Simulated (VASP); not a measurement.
# MnO (P6_3mc) in VASP: single point with PBEsol

Aim: the single point of MnO with PBEsol.

All numbers are computed with VASP 6.6.1; they aren't measurements. Logs are shortened: lines on timing, memory, paths and dates and some standing lists are left out, and cuts for length are marked.

### 1 The cell of the first run

The structure is hexagonal, space group P6_3mc (No. 186). Conventional cell: a = 3.372 Å, b = 3.372 Å, c = 5.386 Å, α = 90.00°, β = 90.00°, γ = 120.00°. Mn (site symmetry 3m) has 4 O at 1.96 to 2.08 Å within 2.6 Å. O (site symmetry 3m) has 4 Mn at 1.96 to 2.08 Å within 2.6 Å.

### 2 Single point, PBEsol, collinear spin, antiferromagnetic start

INCAR reads:

```
SYSTEM = MnO
PREC     = Accurate       ! precision mode
ENCUT    = 520            ! plane-wave cutoff, eV
EDIFF    = 1E-6           ! SCF threshold, eV
ISMEAR   = -1             ! smearing method
SIGMA    = 0.05           ! smearing width, eV
LREAL    = .FALSE.        ! projectors in reciprocal space
LASPH    = .TRUE.         ! aspherical terms in the spheres
NELM     = 150            ! most SCF steps
ALGO     = Normal         ! electronic algorithm
ISIF     = 2              ! what is computed and relaxed
LWAVE    = .FALSE.        ! write WAVECAR
LCHARG   = .FALSE.        ! write CHGCAR
ISPIN    = 2              ! spin polarisation
MAGMOM   = 3.9 -3.9 -3.9 3.9 0 0 0 0 ! initial moments
LORBIT   = 11             ! projections on sites
LMAXMIX  = 4              ! l up to which the mixer works
GGA      = PS             ! functional
NBANDS   = 52             ! bands
KPAR     = 4
```

KPOINTS reads:

```
Automatic mesh
0
G
  10 5 6
  0 0 0
```

POSCAR reads:

```
MnO
1.0
    3.3717000000      0.0000000000      0.0000000000
   -3.3717000000      5.8399557078      0.0000000000
    0.0000000000      0.0000000000      5.3855000000
Mn O
4 4
Direct
    0.3333333333      0.3333333334      0.0109600000
    0.3333333333      0.8333333333      0.0109600000
    0.6666666667      0.1666666666      0.5109600000
    0.6666666667      0.6666666666      0.5109600000
    0.3333333333      0.3333333334      0.3754700000
    0.3333333333      0.8333333333      0.3754700000
    0.6666666667      0.1666666666      0.8754700000
    0.6666666667      0.6666666666      0.8754700000
```

Potentials or basis: VASP PAW PBE potentials, release 64 (Mn_pv, O).

On the command line:

```console
$ cat potpaw_PBE.64/Mn_pv/POTCAR potpaw_PBE.64/O/POTCAR > POTCAR
$ mpirun -np 4 vasp_std > vasp.out
```

OUTCAR:

```text
SYSTEM = MnO
   PREC = Accurate
   ENCUT = 520
   EDIFF = 1E-6
   ISMEAR = -1
   LREAL = .FALSE.
   LASPH = .TRUE.
   NELM = 150
   ISIF = 2
   ISPIN = 2
   LORBIT = 11
   GGA = PS

 ion  position               nearest neighbor table
   1  0.333  0.333  0.011-   5 1.96   8 2.08   7 2.08   7 2.08
   2  0.333  0.833  0.011-   6 1.96   7 2.08   8 2.08   8 2.08
   3  0.667  0.167  0.511-   7 1.96   6 2.08   5 2.08   5 2.08
   4  0.667  0.667  0.511-   8 1.96   5 2.08   6 2.08   6 2.08
   5  0.333  0.333  0.375-   1 1.96   4 2.08   3 2.08   3 2.08
   6  0.333  0.833  0.375-   2 1.96   3 2.08   4 2.08   4 2.08
   7  0.667  0.167  0.875-   3 1.96   2 2.08   1 2.08   1 2.08
   8  0.667  0.667  0.875-   4 1.96   1 2.08   2 2.08   2 2.08

  LATTYP: Found a simple orthorhombic cell.
 ALAT       =     3.3717000000
 B/A-ratio  =     1.5972654744
 C/A-ratio  =     1.7320508075

  Lattice vectors:

 A1 = (  -3.3717000000,   0.0000000000,   0.0000000000)
 A2 = (   0.0000000000,   0.0000000000,   5.3855000000)
 A3 = (   0.0000000000,   5.8399557078,   0.0000000000)

Analysis of symmetry for initial positions (statically):
=====================================================================
 Subroutine PRICEL returns following result:

  LATTYP: Found a hexagonal cell.
 ALAT       =     3.3717000000
 C/A-ratio  =     1.5972654744
[... 12 lines left out ...]
 Subroutine GETGRP returns: Found  4 space group operations
 (whereof  2 operations were pure point group operations)
 out of a pool of  8 trial point group operations.

The static configuration has the point symmetry C_1h.
 The point group associated with its full space group is C_2v.

Analysis of symmetry for dynamics (positions and initial velocities):
=====================================================================
 Subroutine PRICEL returns following result:

  LATTYP: Found a hexagonal cell.
 ALAT       =     3.3717000000
 C/A-ratio  =     1.5972654744
[... 12 lines left out ...]
 Subroutine GETGRP returns: Found  4 space group operations
 (whereof  2 operations were pure point group operations)
 out of a pool of  8 trial point group operations.

The dynamic configuration has the point symmetry C_1h.
 The point group associated with its full space group is C_2v.

Analysis of structural, dynamic, and magnetic symmetry:
=====================================================================
 Subroutine PRICEL returns following result:

  LATTYP: Found a hexagonal cell.
 ALAT       =     3.3717000000
 C/A-ratio  =     1.5972654744
[... 12 lines left out ...]
 Subroutine GETGRP returns: Found  4 space group operations
 (whereof  2 operations were pure point group operations)
 out of a pool of  8 trial point group operations.

The overall configuration has the point symmetry C_1h.
 The point group associated with its full space group is C_2v.

 Subroutine INISYM returns: Found  4 space group operations
 (whereof  2 operations are pure point group operations),
 and found     2 'primitive' translations

----------------------------------------------------------------------------------------

                                     Primitive cell

  volume of cell :      53.0218

  direct lattice vectors                    reciprocal lattice vectors
     3.371700000  0.000000000  0.000000000     0.296586292  0.171234175  0.000000000
    -1.685850000  2.919977854  0.000000000     0.000000000  0.342468351  0.000000000
     0.000000000  0.000000000  5.385500000     0.000000000  0.000000000  0.185683781

  length of vectors
     3.371700000  3.371700001  5.385500000     0.342468351  0.342468351  0.185683781

  position of ions in fractional coordinates (direct lattice)
     0.333333333  0.666666667  0.010960000
     0.666666667  0.333333333  0.510960000
     0.333333333  0.666666667  0.375470000
     0.666666667  0.333333333  0.875470000

  ion indices of the primitive-cell ions
   primitive index   ion index
                 1           1
                 2           3
                 3           5
                 4           7

----------------------------------------------------------------------------------------

 KPOINTS: Automatic mesh

Automatic generation of k-mesh.
 Grid dimensions read from file:
 generate k-points for:   10    5    6

 Generating k-lattice:

  Cartesian coordinates                     Fractional coordinates (reciprocal lattice)
     0.029658629  0.017123418  0.000000000     0.100000000  0.000000000  0.000000000
[... 45 lines left out ...]
   dimension x,y,z NGXF=    56 NGYF=  100 NGZF=   80
   ions per type =               4   4
   NGX,Y,Z   is equivalent  to a cutoff of  13.81, 12.33, 12.35 a.u.
   NGXF,Y,Z  is equivalent  to a cutoff of  27.61, 24.65, 24.70 a.u.
 SYSTEM =  MnO
   PREC   = accura    normal or accurate (medium, high low for compatibility)
   ISTART =      0    job   : 0-new  1-cont  2-samecut
   ICHARG =      2    charge: 1-file 2-atom 10-const
   ISPIN  =      2    spin polarized calculation?
   LNONCOLLINEAR =      F non collinear calculations
   LSORBIT =      F    spin-orbit coupling
   LASPH  =      T    aspherical Exc in radial PAW
   ENCUT  =  520.0 eV  38.22 Ry    6.18 a.u.   6.27 12.54 10.01*2*pi/ulx,y,z
   NELM   =    150;   NELMIN=  2; NELMDL= -5     # of ELM steps
   EDIFF  = 0.1E-05   stopping-criterion for ELM
   LREAL  =      F    real-space projection
[... 7 lines left out ...]
   TEBEG  =    0.0;   TEEND  =   0.0 temperature during run
   PSTRESS=    0.0 pullay stress
   NELECT =      76.0000    total number of electrons
   NUPDOWN=      -1.0000    fix difference up-down
   EMIN   =  10.00;   EMAX   =-10.00  energy-range for DOS
   EFERMI =   0.00;   METHOD = LEGACY
   ISMEAR =    -1;   SIGMA  =   0.05  broadening in eV -4-tet -1-fermi 0-gaus
   EFERMI_NEDOS =   21; number of points for ismear=-14 and -15
   IALGO  =     38    algorithm
   IMIX   =      4    mixing-type and parameters
     AMIX     =   0.40;   BMIX     =  1.00
     AMIX_MAG =   1.60;   BMIX_MAG =  1.00
  volume/ion in A,a.u.               =      13.26        89.45
  Fermi-wavevector in a.u.,A,eV,Ry     =   1.465046  2.768535 29.202988  2.146359
  Thomas-Fermi vector in A             =   2.580949
   LORBIT       =     11    0 simple, 1 ext, 2 COOP (PROOUT), +10 PAW based schemes
   GGA     = PS    functional components
   LHFCALC =     F    Hartree Fock is set to
   AEXX    =    0.0000 exact exchange contribution
   IVDW    =     0    specifies the selected vdW correction
   LEPSILON=     F    determine dielectric tensor
   LRPA    =     F    only Hartree local field effects (RPA)
 spin polarized calculation
  energy-cutoff  :      520.00
  volume of cell :      106.04
 maximum number of plane-waves:      2896
 NGX is ok and might be reduce to    28
   NGX = 13   NGY = 25   NGZ = 21

 number of electron      76.0000004 magnetization       0.0000000

 number of electron      76.0000004 magnetization      -0.0000000

 Free energy of the ion-electron system (eV)
  ---------------------------------------------------
  ext. energy  EPLUGINS =         0.00000000
  ---------------------------------------------------
  free energy    TOTEN  =       -69.91349398 eV

  energy without entropy =      -69.91136261  energy(sigma->0) =      -69.91242830

 E-fermi :   4.8958     XC(G=0): -10.8665

 val. band max:        4.8128174214   @ k =   0.0000   0.0000   0.0000
 cond. band min:       5.1672797744   @ k =   0.0000   0.0000   0.1667
 fundamental gap:      0.3544623530
 Fermi energy:         4.8958367931

 spin component 1

 k-point     1 :       0.0000    0.0000    0.0000
  band No.  band energies     occupation
      1     -44.7102      1.00000
      2     -44.7046      1.00000
      3     -44.6686      1.00000
      4     -44.6599      1.00000
      5     -44.6586      1.00000
      6     -44.6557      1.00000
[... 1261 lines left out ...]
     49       9.8234      0.00000
     50      10.4594      0.00000

 [... further k-points ...]

 spin component 2

 k-point     1 :       0.0000    0.0000    0.0000
  band No.  band energies     occupation
      1     -44.7102      1.00000
      2     -44.7046      1.00000
      3     -44.6686      1.00000
      4     -44.6599      1.00000
      5     -44.6586      1.00000
      6     -44.6557      1.00000
[... 1261 lines left out ...]
     49       9.8234      0.00000
     50      10.4594      0.00000

 [... further k-points ...]

 [bands above 50 left out]

------------------------ aborting loop because EDIFF is reached ----------------------------------------

  FORCE on cell =-STRESS in cart. coord.  units (eV):
  Direction    XX          YY          ZZ          XY          YZ          ZX
  --------------------------------------------------------------------------------------
  -------------------------------------------------------------------------------------
  Total       -6.0978342     -7.4089091     -1.4197113      0.0000000      0.0000000      0.0000000
  in kB      -92.1301300   -111.9387202    -21.4499412      0.0000000      0.0000000      0.0000000
  external PRESSURE =     -75.1729305 kB  Pullay stress =       0.0000000 kB

 VOLUME and BASIS-vectors are now :
 -----------------------------------------------------------------------------
  energy-cutoff  :      520.00
  volume of cell :      106.04
      direct lattice vectors                 reciprocal lattice vectors
     3.371700000  0.000000000  0.000000000     0.296586292  0.171234175  0.000000000
    -3.371700000  5.839955708  0.000000000     0.000000000  0.171234175  0.000000000
     0.000000000  0.000000000  5.385500000     0.000000000  0.000000000  0.185683781

 POSITION                                       TOTAL-FORCE (eV/Angst)
 -----------------------------------------------------------------------------------
     -0.00000      1.94665      0.05903         0.000000     -0.138181     -0.470652
     -1.68585      4.86663      0.05903         0.000000     -0.138181     -0.470652
      1.68585      0.97333      2.75178        -0.000000      0.138181     -0.470652
      0.00000      3.89330      2.75178        -0.000000      0.138181     -0.470652
     -0.00000      1.94665      2.02209        -0.000000      0.062948      0.470652
     -1.68585      4.86663      2.02209        -0.000000      0.062948      0.470652
      1.68585      0.97333      4.71484         0.000000     -0.062948      0.470652
      0.00000      3.89330      4.71484         0.000000     -0.062948      0.470652
 -----------------------------------------------------------------------------------
    total drift:                                0.000001      0.000002      0.004860

  FREE ENERGIE OF THE ION-ELECTRON SYSTEM (eV)
  ---------------------------------------------------
  free  energy   TOTEN  =       -69.9134939819 eV

  energy  without entropy=      -69.9113626097  energy(sigma->0) =      -69.91242830

 total charge

# of ion       s       p       d       tot
------------------------------------------
    1        0.235   6.227   4.978  11.441
    2        0.235   6.227   4.978  11.441
    3        0.235   6.227   4.978  11.441
    4        0.235   6.227   4.978  11.441
    5        1.547   3.427   0.000   4.974
    6        1.547   3.427   0.000   4.974
    7        1.547   3.427   0.000   4.974
    8        1.547   3.427   0.000   4.974
--------------------------------------------------
tot          7.128  38.618  19.913  65.658

 magnetization (x)

# of ion       s       p       d       tot
------------------------------------------
    1        0.023   0.048   4.093   4.164
    2       -0.023  -0.048  -4.093  -4.164
    3       -0.023  -0.048  -4.093  -4.164
    4        0.023   0.048   4.093   4.164
    5       -0.001   0.009   0.000   0.007
    6        0.001  -0.009   0.000  -0.007
    7        0.001  -0.009   0.000  -0.007
    8       -0.001   0.009   0.000   0.007
--------------------------------------------------
tot          0.000   0.000   0.000   0.000
```

Run time: 7.2 min. Hardware: 4 MPI ranks of Intel Xeon Platinum 8259CL at 2.50GHz (Skylake/Cascade Lake), shared host; peak memory 0.64 GiB.

Results:

| Property | Result |
| --- | --- |
| Free energy | -69.9135 eV |
| Pressure | -7.5 GPa |
| Largest force | 0.491 eV/Å |
| Band gap on the k mesh | 0.15 eV |
| Net moment | 0.00 μB per cell |
| Site moments | Mn +4.16, -4.16 (each value once); O +0.01, -0.01 (each value once) μB |
| Valence electrons inside the program's atomic spheres | Mn 11.44; O 4.97 |

Forces in eV/Å, atoms in the order of the input:
```
Mn   0.000 -0.138 -0.471
Mn   0.000 -0.138 -0.471
Mn   0.000  0.138 -0.471
Mn   0.000  0.138 -0.471
O    0.000  0.063  0.471
O    0.000  0.063  0.471
O    0.000 -0.063  0.471
O    0.000 -0.063  0.471
```

Caveat: the stress differs along the axes, from -11 to -2 GPa; the PAW data sets were made with another functional, which shifts forces and pressure a little. A k mesh can miss the band edges.

The gap in the log of VASP goes by the Fermi energy; the results here count the filled bands.